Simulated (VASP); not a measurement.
## ZrS2 with r2SCAN: from relaxation to properties

Aim: relax ZrS2 with r2SCAN, compute its properties on that cell and hold them against experiment. The steps: relaxing cell and atoms (r2SCAN), density, ELF and potential (r2SCAN), bands along the symmetry lines (r2SCAN), total and projected DOS (r2SCAN), zone-centre phonons (r2SCAN), volume scan with r2SCAN and fit for r2SCAN. The start is a computed cell from the Materials Project.

Method: r2SCAN; plane waves and PAW (Zr_sv, S), in VASP 6.6.1.

The experiments to compare with:

For ZrS2, trigonal layered 1T (bulk crystal), “High temperature equilibrium of 3D and 2D chalcogenide perovskites” (2022, arxiv:2212.01429) quotes earlier work: lattice constant a 3.663 Å [Literature value quoted for comparison; measurement temperature not given]; lattice constant c 5.821 Å [Literature value quoted for comparison; measurement temperature not given].

For ZrS2, 1T octahedral layered (bulk crystal), “Stress-Tuned Optical Transitions in Layered 1T-MX2 (M= Hf, Zr, Sn; X= S, Se) Crystals” (2022, arxiv:2210.12074) quotes earlier work: band gap (fundamental indirect gap, quoted from earlier experiment) 1.68 eV [Literature value; other experiments cited in the same table give 1.70 and 1.78 eV.].

For ZrS2, 1T trigonal (phase I) (commercial powder at ambient conditions), “Deviatoric stress-induced metallization, layer reconstruction and collapse of van der Waals bonded zirconium disulfide” (2024, pmc:11193816) gives, by Raman scattering, 532 nm: Raman mode (Eg in-plane) 248.8 cm⁻¹; Raman mode (A1g out-of-plane) 332.7 cm⁻¹ [Overlaps with a broad neighbouring peak at 312.7 cm-1].

## 1. The starting structure

Before any relaxation, the start is as follows. It takes space group P-3m1 (No. 164, trigonal). The conventional cell has a = 3.691 Å, b = 3.691 Å, c = 6.041 Å, α = 90.00°, β = 90.00°, γ = 120.00°. Zr has 6 S at 2.57 Å nearest. S has 3 Zr at 2.57 Å nearest. Farther neighbours and most contacts between anions are not listed.

## 2. Relaxing cell and atoms (r2SCAN)

Properties are meant for the cell that this level of theory prefers, so cell and atoms are relaxed first (ISIF = 3) until forces and stress are small; EDIFFG sets the threshold. r2SCAN adds the kinetic-energy density, costs more than a GGA and is run with LASPH.

File INCAR:

```
SYSTEM = ZrS2
PREC = Accurate
ENCUT = 400
EDIFF = 1E-06
NELM = 100
ISMEAR = 0
SIGMA = 0.05
LREAL = .FALSE.
ALGO = Normal
METAGGA = R2SCAN
LASPH = .TRUE.
NBANDS = 18
LORBIT = 11
LWAVE = .FALSE.
LCHARG = .FALSE.
KPAR = 2
IBRION = 2
NSW = 60
ISIF = 3
EDIFFG = -0.01
```

File POSCAR:

```
ZrS2
1.0
    3.6913825498      0.0000000000      0.0000000000
   -1.8456912749      3.1968310632      0.0000000000
    0.0000000000      0.0000000000      6.0410770100
Zr S
1 2
Direct
    0.0000000000      0.0000000000      0.0000000000
    0.6666666700      0.3333333300      0.7620900300
    0.3333333300      0.6666666700      0.2379099700
```

File KPOINTS:

```
Automatic mesh
0
Gamma
6 6 3
0 0 0
```

Potentials, in the order of the species: Zr_sv and S (PBE family, release 64).

On the command line:

```sh
mpirun -np 2 vasp_std
```

What it wrote:

```text
[banner, memory and clock lines left out]
running    2 mpi-ranks, on    1 nodes
 distrk:  each k-point on    1 cores,    2 groups
 distr:  one band on    1 cores,    1 groups

 POSCAR found type information on POSCAR ZrS
 POSCAR found :  2 types and       3 ions
|                                                                             |
|               ----> ADVICE to this user running VASP <----                  |
|                                                                             |
|     You enforced a specific xc type in the INCAR file but a different       |
|     [... a line on the potential file left out ...]
|     I HOPE YOU KNOW WHAT YOU ARE DOING!                                     |
|                                                                             |

 LDA part: xc-table for (None), standard interpolation
 POSCAR, INCAR and KPOINTS ok, starting setup
 FFT: planning ... GRIDC
 FFT: planning ... GRID_SOFT
 FFT: planning ... GRID
 WAVECAR not read
 entering main loop
       N       E                     dE             d eps       ncg     rms          rms(c)
DAV:   1     0.113113119104E+03    0.11311E+03   -0.10617E+04   612   0.102E+03
DAV:   2    -0.451475352842E+02   -0.15826E+03   -0.15495E+03   804   0.264E+02
DAV:   3    -0.541456055654E+02   -0.89981E+01   -0.89618E+01   994   0.560E+01
DAV:   4    -0.543592758493E+02   -0.21367E+00   -0.21315E+00   866   0.804E+00
DAV:   5    -0.543661899002E+02   -0.69141E-02   -0.69103E-02   926   0.122E+00    0.173E+01
DAV:   6    -0.441333521729E+02    0.10233E+02   -0.71374E+00   818   0.193E+01    0.804E+00
DAV:   7    -0.441154940878E+02    0.17858E-01   -0.79269E-01   802   0.590E+00    0.392E+00
DAV:   8    -0.441528433363E+02   -0.37349E-01   -0.14783E-01   834   0.222E+00    0.855E-01
DAV:   9    -0.441547635699E+02   -0.19202E-02   -0.22784E-02   782   0.958E-01    0.517E-01
DAV:  10    -0.441554917292E+02   -0.72816E-03   -0.19947E-03   896   0.311E-01    0.262E-01
DAV:  11    -0.441556070927E+02   -0.11536E-03   -0.63592E-04   734   0.178E-01    0.753E-02
DAV:  12    -0.441556449286E+02   -0.37836E-04   -0.75899E-05   682   0.644E-02    0.280E-02
DAV:  13    -0.441556478199E+02   -0.28913E-05   -0.82781E-06   822   0.205E-02    0.107E-02
DAV:  14    -0.441556478931E+02   -0.73181E-07   -0.10143E-06   540   0.812E-03
   1 F= -.44155648E+02 E0= -.44155648E+02  d E =-.441556E+02
 curvature:   0.00 expect dE= 0.000E+00 dE for cont linesearch  0.000E+00
 trial: gam= 0.00000 g(F)=  0.465E-04 g(S)=  0.196E-04 ort = 0.000E+00 (trialstep = 0.100E+01)
 search vector abs. value=  0.661E-04
 bond charge predicted
       N       E                     dE             d eps       ncg     rms          rms(c)
DAV:   1    -0.441557226673E+02   -0.74847E-04   -0.61826E-03   656   0.606E-01    0.115E-01
DAV:   2    -0.441556736462E+02    0.49021E-04   -0.33862E-04   676   0.149E-01    0.462E-02
DAV:   3    -0.441556529204E+02    0.20726E-04   -0.64368E-05   828   0.578E-02    0.921E-03
DAV:   4    -0.441556546661E+02   -0.17457E-05   -0.70102E-06   898   0.154E-02    0.599E-03
DAV:   5    -0.441556567304E+02   -0.20643E-05   -0.76667E-07   404   0.569E-03    0.273E-03
DAV:   6    -0.441556580733E+02   -0.13428E-05   -0.11699E-06   508   0.514E-03    0.163E-03
DAV:   7    -0.441556581359E+02   -0.62677E-07   -0.23313E-07   336   0.242E-03
   2 F= -.44155658E+02 E0= -.44155658E+02  d E =-.102428E-04
[... from here on, the cycles between the ionic steps are left out ...]
   3 F= -.44155668E+02 E0= -.44155668E+02  d E =-.204559E-04
   4 F= -.44155693E+02 E0= -.44155693E+02  d E =-.246395E-04
   5 F= -.44155732E+02 E0= -.44155732E+02  d E =-.638347E-04
   6 F= -.44155646E+02 E0= -.44155646E+02  d E =0.219594E-04
   7 F= -.44155729E+02 E0= -.44155729E+02  d E =-.607342E-04
   8 F= -.44155751E+02 E0= -.44155751E+02  d E =-.217967E-04
   9 F= -.44155748E+02 E0= -.44155748E+02  d E =-.186107E-04
  10 F= -.44155754E+02 E0= -.44155754E+02  d E =-.248060E-04
  11 F= -.44155760E+02 E0= -.44155760E+02  d E =-.309496E-04
 curvature:  -3.08 expect dE=-0.142E-03 dE for cont linesearch -0.418E-06
 trial: gam= 0.23515 g(F)=  0.108E-05 g(S)=  0.449E-04 ort = 0.666E-05 (trialstep = 0.370E+00)
 search vector abs. value=  0.672E-04
 bond charge predicted
       N       E                     dE             d eps       ncg     rms          rms(c)
DAV:   1    -0.441557909534E+02   -0.30927E-04   -0.10050E-03   616   0.233E-01    0.263E-02
DAV:   2    -0.441557768531E+02    0.14100E-04   -0.49032E-05   684   0.462E-02    0.123E-02
DAV:   3    -0.441557757117E+02    0.11414E-05   -0.51954E-06   812   0.144E-02    0.573E-03
DAV:   4    -0.441557755078E+02    0.20391E-06   -0.11764E-06   368   0.859E-03
  12 F= -.44155776E+02 E0= -.44155776E+02  d E =-.154751E-04
 ZBRENT: can't locate minimum, use default step
 trial-energy change:   -0.000015  1 .order   -0.000016   -0.000018   -0.000014
 step:   1.4805(harm=  1.8399)  dis= 0.00027  next Energy=   -44.155804 (dE=-0.437E-04)
 reached required accuracy - stopping structural energy minimisation
```

It took 4.1 min on 2 MPI ranks of AMD EPYC 7R43, shared host; peak memory 0.27 GiB.

Lines that name or quote the potential files are left out of all logs, and their timing lines are given in words.

Parts of OUTCAR (step 2):

```text
ion  position               nearest neighbor table
   1  0.000  0.000  0.000-   2 2.57   3 2.57   3 2.57   2 2.57   2 2.57   3 2.57
   2  0.667  0.333  0.762-   1 2.57   1 2.57   1 2.57
   3  0.333  0.667  0.238-   1 2.57   1 2.57   1 2.57

  LATTYP: Found a hexagonal cell.
 ALAT       =     3.6913825498
 C/A-ratio  =     1.6365350728

 Subroutine GETGRP returns: Found 12 space group operations
 (whereof 12 operations were pure point group operations)

The static configuration has the point symmetry D_3d.

 Found     17 irreducible k-points:

   k-points           NKPTS =     17   k-points in BZ     NKDIM =     17   number of bands    NBANDS=     18

   dimension x,y,z NGX =    24 NGY =   24 NGZ =   40
   dimension x,y,z NGXF=    48 NGYF=   48 NGZF=   80

   ENCUT  =  400.0 eV  29.40 Ry    5.42 a.u.   6.02  6.02  9.85*2*pi/ulx,y,z

   NELECT =      24.0000    total number of electrons

 k-points in reciprocal lattice and weights: Automatic mesh
   0.00000000  0.00000000  0.00000000       0.009
   0.16666667 -0.00000000  0.00000000       0.056
   0.33333333 -0.00000000  0.00000000       0.056
   0.50000000 -0.00000000  0.00000000       0.028
   0.16666667  0.16666667  0.00000000       0.056
   0.33333333  0.16666667  0.00000000       0.111
   0.33333333  0.33333333  0.00000000       0.019
   0.00000000  0.00000000  0.33333333       0.019
   0.16666667 -0.00000000  0.33333333       0.056
[...]
-0.16666667  0.50000000  0.33333333       0.111
   0.33333333  0.33333333  0.33333333       0.037

 average (electrostatic) potential at core
       1 -85.3626       2 -89.2733       3 -89.2733

 E-fermi :   4.1155

 k-point     1 :       0.0000    0.0000    0.0000
  band No.  band energies     occupation
    ...
      8       0.9635      2.00000
      9       0.9635      2.00000
     10       3.7435      2.00000
     11       3.7435      2.00000
     12       3.7897      2.00000
     13       5.7583      0.00000
     14       5.7583      0.00000
     15       6.6646      0.00000
     16       9.2188      0.00000
     17       9.2188      0.00000
    ...

 k-point     2 :       0.1667   -0.0000    0.0000
  band No.  band energies     occupation
    ...
      8       0.7534      2.00000
      9       1.1192      2.00000
     10       2.3517      2.00000
     11       3.1753      2.00000
     12       3.8076      2.00000
     13       5.8266      0.00000
     14       6.4698      0.00000
     15       6.9431      0.00000
     16       8.8098      0.00000
     17       9.1503      0.00000
    ...

 k-point     3 :       0.3333   -0.0000    0.0000
  band No.  band energies     occupation
    ...
      8       0.8865      2.00000
      9       1.0296      2.00000
     10       1.3095      2.00000
     11       2.6790      2.00000
     12       2.9575      2.00000
     13       5.5241      0.00000
     14       7.2053      0.00000
     15       7.5590      0.00000
     16       9.5246      0.00000
     17       9.5477      0.00000
    ...

  Total       -0.0226611     -0.0226611      0.0226206      0.0000000      0.0000000      0.0000000
  in kB       -0.5071911     -0.5071911      0.5062827      0.0000000      0.0000000      0.0000000
  external PRESSURE =      -0.1693665 kB  Pullay stress =       0.0000000 kB

  energy-cutoff  :      400.00
  volume of cell :       71.58
      direct lattice vectors                 reciprocal lattice vectors
     3.693093822 -0.000000000 -0.000000000     0.270775682  0.156332413 -0.000000000
    -1.846546911  3.198313068  0.000000000     0.000000000  0.312664826 -0.000000000
     0.000000000  0.000000000  6.060514106     0.000000000 -0.000000000  0.165002504

 POSITION                                       TOTAL-FORCE (eV/Angst)
 -----------------------------------------------------------------------------------
      0.00000      0.00000      0.00000         0.000000     -0.000000      0.000000
      1.84655      1.06610      4.62578        -0.000000     -0.000000     -0.002012
     -0.00000      2.13221      1.43473         0.000000      0.000000      0.002012
 -----------------------------------------------------------------------------------
    total drift:                               -0.000000     -0.000000     -0.000000

  FREE ENERGIE OF THE ION-ELECTRON SYSTEM (eV)
  ---------------------------------------------------
  free  energy   TOTEN  =       -44.1557755078 eV

  energy  without entropy=      -44.1557755078  energy(sigma->0) =      -44.15577551

 reached required accuracy - stopping structural energy minimisation

 total charge
# of ion       s       p       d       tot
------------------------------------------
    1        2.164   6.024   1.366   9.554
    2        1.333   2.446   0.000   3.778
    3        1.333   2.446   0.000   3.778
--------------------------------------------------
tot          4.830  10.915   1.366  17.110

[... 3 further parts left out ...]
```

CONTCAR:

```
ZrS2
   1.00000000000000
     3.6930938218557330   -0.0000000000000000   -0.0000000000000000
    -1.8465469109278665    3.1983130682730323    0.0000000000000000
     0.0000000000000000    0.0000000000000000    6.0605141059031471
  Zr              S
     1     2
Direct
     0.0000000000000000    0.0000000000000000    0.0000000000000000
     0.6666666699999979    0.3333333300000021    0.7632653342105905
     0.3333333300000021    0.6666666699999979    0.2367346657894095
```

The gap is read on the k-mesh alone, so it is an upper bound where the band edges lie off the mesh. The bonds form layers, held to each other by dispersion, which r2SCAN holds only at short range, so the spacing between them may come out too wide. The PAW data sets were made with PBE, which is usual practice but a small mismatch for other functionals. The run keeps the 12 symmetry operations of its start, so it cannot find a distortion of lower symmetry.

Relaxation path:

```csv
step,energy less that of the first step (eV),largest force (eV/Å),pressure (GPa),volume (Å³)
1,0.0000,0.0219,-0.04,71.29
2,0.0000,0.0017,0.10,71.22
3,0.0000,0.0080,0.06,71.25
4,0.0000,0.0037,0.06,71.29
5,-0.0001,0.0093,0.09,71.40
6,0.0000,0.0340,0.08,71.64
7,-0.0001,0.0161,0.06,71.47
8,-0.0001,0.0096,0.03,71.52
9,-0.0001,0.0075,-0.08,71.69
10,-0.0001,0.0037,-0.10,71.65
11,-0.0001,0.0033,-0.03,71.59
12,-0.0001,0.0020,-0.02,71.58
```

```csv
"conventional cell, symmetrised",before,after,change
a (Å),3.691,3.693,+0.0 %
b (Å),3.691,3.693,+0.0 %
c (Å),6.041,6.061,+0.3 %
volume (Å³/atom),23.76,23.86,+0.4 %
```

The relaxed structure:

```xyz
3
Lattice="3.6931 0.0000 0.0000 -1.8465 3.1983 0.0000 0.0000 0.0000 6.0605" Properties=species:S:1:pos:R:3 pbc="T T T"
Zr    0.0000    0.0000    0.0000
S     1.8465    1.0661    4.6258
S     0.0000    2.1322    1.4347
```

A gap read on the k-mesh alone can miss the band edges.

This step gave:

* electrons: 24
* bands: 18
* irreducible k points: 17
* symmetry operations: 12
* free energy (TOTEN): -44.16 eV
* Fermi energy: 4.115 eV
* pressure: -0.01694 GPa
* metallic: no
* valence top at k: 0.1667, 0, 0
* conduction bottom at k: 0.5, 0, 0.3333
* least direct gap at k: 0, 0, 0
* SCF cycles over all ionic steps: 74
* gap on the k-mesh: 1.447 eV
* least direct gap on the k-mesh: 1.969 eV

It ends with a largest force of 0.002 eV/Å and a pressure of -0.02 GPa.

(Continued in part 2 of 5.)

[Lines on the potential files, build, host, timing and source positions are cut from VASP's logs without a mark.]

[Logs are printed without paths, hosts, clocks, repeated set-up lines and the standing remarks that a program may print on its own settings, such as how far it seeks lower states.]

[Hosts, paths, dates, database ids (printed as entryN), source tags and the programs' standing remarks are cut or masked in the printed files.]

[A measured line is paired with the nearest computed mode of its activity, which favours agreement.]

[In band tables of VASP the shares of atoms and orbitals are scaled to a sum of 1 inside the atoms' spheres.]
